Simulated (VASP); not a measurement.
# Zr3Zn (Fm-3m) in VASP: single point with PBEsol

Aim: the single point of Zr3Zn with PBEsol.

All numbers are computed with VASP 6.6.1; they aren't measurements. Logs are shortened: lines on timing, memory, paths and dates and some standing lists are left out, and cuts for length are marked.

### 1 The cell of the first run

The structure is cubic, space group Fm-3m (No. 225). The conventional cell has a = 6.858 Å, b = 6.858 Å, c = 6.858 Å, α = 90.00°, β = 90.00°, γ = 90.00°. Around Zn (site symmetry m-3m) lie 8 Zr at 2.97 Å. Around Zr (site symmetry m-3m) lie 8 Zr at 2.97 Å. Zr (site symmetry -43m) is surrounded by 4 Zn at 2.97 Å and 4 Zr at 2.97 Å.

The cell comes from a database or a generator and needn't be the stable form of this composition.

### 2 Single point, PBEsol (Mg replaced by Zn, lengths x 0.983, strained and moved within the space group)

Input file INCAR:

```
ALGO = Normal ; EDIFF = 1E-6
ENCUT = 520 ; GGA = PS
ISIF = 2 ; ISMEAR = 0
LASPH = True ; LCHARG = False
LREAL = False ; LWAVE = False
NBANDS = 32 ; NELM = 100
PREC = Accurate ; SIGMA = 0.1
```

Input file KPOINTS:

```
k-points
0
Gamma
  10 10 10
```

Input file POSCAR:

```
Zr3Zn
1.0
    0.0000000000      3.4288148465      3.4288148465
    3.4288148465      0.0000000000      3.4288148465
    3.4288148465      3.4288148465      0.0000000000
Zn Zr
1 3
Direct
    0.5000000000      0.5000000000      0.5000000000
    0.0000000000      0.0000000000      0.0000000000
    0.2500000000      0.2500000000      0.2500000000
    0.7500000000      0.7500000000      0.7500000000
```

Potentials or basis: VASP PAW PBE potentials, release 64 (Zn, Zr_sv).

The run is started by

```console
> cat potpaw_PBE.64/Zn/POTCAR potpaw_PBE.64/Zr_sv/POTCAR > POTCAR
> mpirun -np 1 vasp_std > vasp.out
```

OUTCAR:

```text
EDIFF = 1E-6
   ENCUT = 520
   GGA = PS
   ISIF = 2
   ISMEAR = 0
   LASPH = True
   LREAL = False
   NELM = 100
   PREC = Accurate

 ion  position               nearest neighbor table
   1  0.500  0.500  0.500-   3 2.97   3 2.97   3 2.97   3 2.97   4 2.97   4 2.97   4 2.97   4 2.97
                             2 3.43   2 3.43   2 3.43   2 3.43   2 3.43   2 3.43
   2  0.000  0.000  0.000-   4 2.97   4 2.97   4 2.97   3 2.97   4 2.97   3 2.97   3 2.97   3 2.97
                             1 3.43   1 3.43   1 3.43   1 3.43   1 3.43   1 3.43
   3  0.250  0.250  0.250-   2 2.97   2 2.97   2 2.97   1 2.97   2 2.97   1 2.97   1 2.97   1 2.97
                             4 3.43   4 3.43   4 3.43   4 3.43   4 3.43   4 3.43
   4  0.750  0.750  0.750-   1 2.97   1 2.97   1 2.97   1 2.97   2 2.97   2 2.97   2 2.97   2 2.97
                             3 3.43   3 3.43   3 3.43   3 3.43   3 3.43   3 3.43

  LATTYP: Found a face centered cubic cell.
 ALAT       =     6.8576296930

  Lattice vectors:

 A1 = (   0.0000000000,   3.4288148465,   3.4288148465)
 A2 = (   3.4288148465,   0.0000000000,   3.4288148465)
 A3 = (   3.4288148465,   3.4288148465,   0.0000000000)

Analysis of symmetry for initial positions (statically):
=====================================================================
 Subroutine PRICEL returns:
 Original cell was already a primitive cell.

 Routine SETGRP: Setting up the symmetry group for a
 face centered cubic supercell.

 Subroutine GETGRP returns: Found 48 space group operations
 (whereof 48 operations were pure point group operations)
 out of a pool of 48 trial point group operations.

The static configuration has the point symmetry O_h .

Analysis of symmetry for dynamics (positions and initial velocities):
=====================================================================
 Subroutine PRICEL returns:
 Original cell was already a primitive cell.

 Routine SETGRP: Setting up the symmetry group for a
 face centered cubic supercell.

 Subroutine GETGRP returns: Found 48 space group operations
 (whereof 48 operations were pure point group operations)
 out of a pool of 48 trial point group operations.

The dynamic configuration has the point symmetry O_h .

 Subroutine INISYM returns: Found 48 space group operations
 (whereof 48 operations are pure point group operations),
 and found     1 'primitive' translations

----------------------------------------------------------------------------------------

                                     Primitive cell

[... 90 lines left out ...]
   LSORBIT =      F    spin-orbit coupling
   LASPH  =      T    aspherical Exc in radial PAW
   ENCUT  =  520.0 eV  38.22 Ry    6.18 a.u.   9.02  9.02  9.02*2*pi/ulx,y,z
   NELM   =    100;   NELMIN=  2; NELMDL= -5     # of ELM steps
   EDIFF  = 0.1E-05   stopping-criterion for ELM
   LREAL  =      F    real-space projection
   EDIFFG = 0.1E-04   stopping-criterion for IOM
   NSW    =      0    number of steps for IOM
   IBRION =     -1    ionic relax: 0-MD 1-quasi-New 2-CG
   NFREE  =      0    steps in history (QN), initial steepest desc. (CG)
   ISIF   =      2    stress and relaxation
   ISYM   =      2    0-nonsym 1-usesym 2-fastsym
   POTIM  = 0.5000    time-step for ionic-motion
   TEBEG  =    0.0;   TEEND  =   0.0 temperature during run
   PSTRESS=    0.0 pullay stress
   NELECT =      48.0000    total number of electrons
   NUPDOWN=      -1.0000    fix difference up-down
   EMIN   =  10.00;   EMAX   =-10.00  energy-range for DOS
   EFERMI =   0.00;   METHOD = LEGACY
   ISMEAR =     0;   SIGMA  =   0.10  broadening in eV -4-tet -1-fermi 0-gaus
   EFERMI_NEDOS =   21; number of points for ismear=-14 and -15
   IALGO  =     38    algorithm
   IMIX   =      4    mixing-type and parameters
     AMIX     =   0.40;   BMIX     =  1.00
     AMIX_MAG =   1.60;   BMIX_MAG =  1.00
  volume/ion in A,a.u.               =      20.16       136.02
  Fermi-wavevector in a.u.,A,eV,Ry     =   1.377213  2.602556 25.806395  1.896716
  Thomas-Fermi vector in A             =   2.502387
   LORBIT       =      0    0 simple, 1 ext, 2 COOP (PROOUT), +10 PAW based schemes
   GGA     = PS    functional components
   LHFCALC =     F    Hartree Fock is set to
   AEXX    =    0.0000 exact exchange contribution
   IVDW    =     0    specifies the selected vdW correction
   LEPSILON=     F    determine dielectric tensor
   LRPA    =     F    only Hartree local field effects (RPA)
 non-spin polarized calculation
 Gauss-broadening in eV      SIGMA  =   0.10
  energy-cutoff  :      520.00
  volume of cell :       80.62
 maximum number of plane-waves:      2200
   NGX = 17   NGY = 17   NGZ = 17

 number of electron      48.0000018 magnetization

 Free energy of the ion-electron system (eV)
  ---------------------------------------------------
  ext. energy  EPLUGINS =         0.00000000
  ---------------------------------------------------
  free energy    TOTEN  =       -28.86252348 eV

  energy without entropy =      -28.84243153  energy(sigma->0) =      -28.85247750

 E-fermi :   8.0431     XC(G=0): -11.5351

 val. band max:        8.0171208515   @ k =   0.2000   0.0000   0.0000
 cond. band min:       8.0458746007   @ k =  -0.4000   0.4000   0.0000
 fundamental gap:      0.0287537492
 Fermi energy:         8.0431201592

 k-point     1 :       0.0000    0.0000    0.0000
  band No.  band energies     occupation
      1     -40.3750      2.00000
      2     -40.2570      2.00000
      3     -39.8433      2.00000
      4     -18.5456      2.00000
      5     -18.5456      2.00000
      6     -18.5456      2.00000
[... 829 lines left out ...]
     31      11.6166      0.00000
     32      12.3444      0.00000

 [... further k-points ...]
[... 5 lines left out ...]
  --------------------------------------------------------------------------------------
  -------------------------------------------------------------------------------------
  Total       -1.1031461     -1.1031461     -1.1031461      0.0000000      0.0000000      0.0000000
  in kB      -21.9220685    -21.9220685    -21.9220685      0.0000000      0.0000000      0.0000000
  external PRESSURE =     -21.9220685 kB  Pullay stress =       0.0000000 kB

 VOLUME and BASIS-vectors are now :
 -----------------------------------------------------------------------------
  energy-cutoff  :      520.00
  volume of cell :       80.62
      direct lattice vectors                 reciprocal lattice vectors
     0.000000000  3.428814846  3.428814846    -0.145822980  0.145822980  0.145822980
     3.428814846  0.000000000  3.428814846     0.145822980 -0.145822980  0.145822980
     3.428814846  3.428814846  0.000000000     0.145822980  0.145822980 -0.145822980

 POSITION                                       TOTAL-FORCE (eV/Angst)
 -----------------------------------------------------------------------------------
      3.42881      3.42881      3.42881         0.000000     -0.000000      0.000000
      0.00000      0.00000      0.00000         0.000000     -0.000000      0.000000
      1.71441      1.71441      1.71441         0.000000     -0.000000      0.000000
      5.14322      5.14322      5.14322        -0.000000      0.000000     -0.000000
 -----------------------------------------------------------------------------------
    total drift:                                0.000000      0.000000      0.000000

  FREE ENERGIE OF THE ION-ELECTRON SYSTEM (eV)
  ---------------------------------------------------
  free  energy   TOTEN  =       -28.8625234761 eV

  energy  without entropy=      -28.8424315258  energy(sigma->0) =      -28.85247750
```

Run time: 3.2 min. Hardware: 1 thread of AMD EPYC 7R43 (Zen 3), shared host; peak memory 0.23 GiB.

What came out:

| Property | Result |
| --- | --- |
| Free energy | -28.8625 eV |
| Pressure | -2.2 GPa |
| Band gap on the k mesh | none (metal or under the smearing width) |

Levels at points of the mesh, in eV from the Fermi level:
```
           k point  band 20  band 21  band 22  band 23  band 24  band 25  band 26  band 27  band 28  band 29
(0.00, 0.00, 0.00)    -1.89    -1.57    -1.57    -1.57     0.27     0.27     0.27     3.39     3.75     3.75
(0.50, 0.00, 0.00)    -1.86    -1.86    -0.67    -0.53    -0.53     0.48     0.48     1.44     1.57     1.57
(0.50, 0.50, 0.00)    -2.02    -1.41    -0.47    -0.26    -0.26     0.22     0.22     1.44     1.92     1.92
```

Caveat: the PAW data sets were made with another functional, which shifts forces and pressure a little.
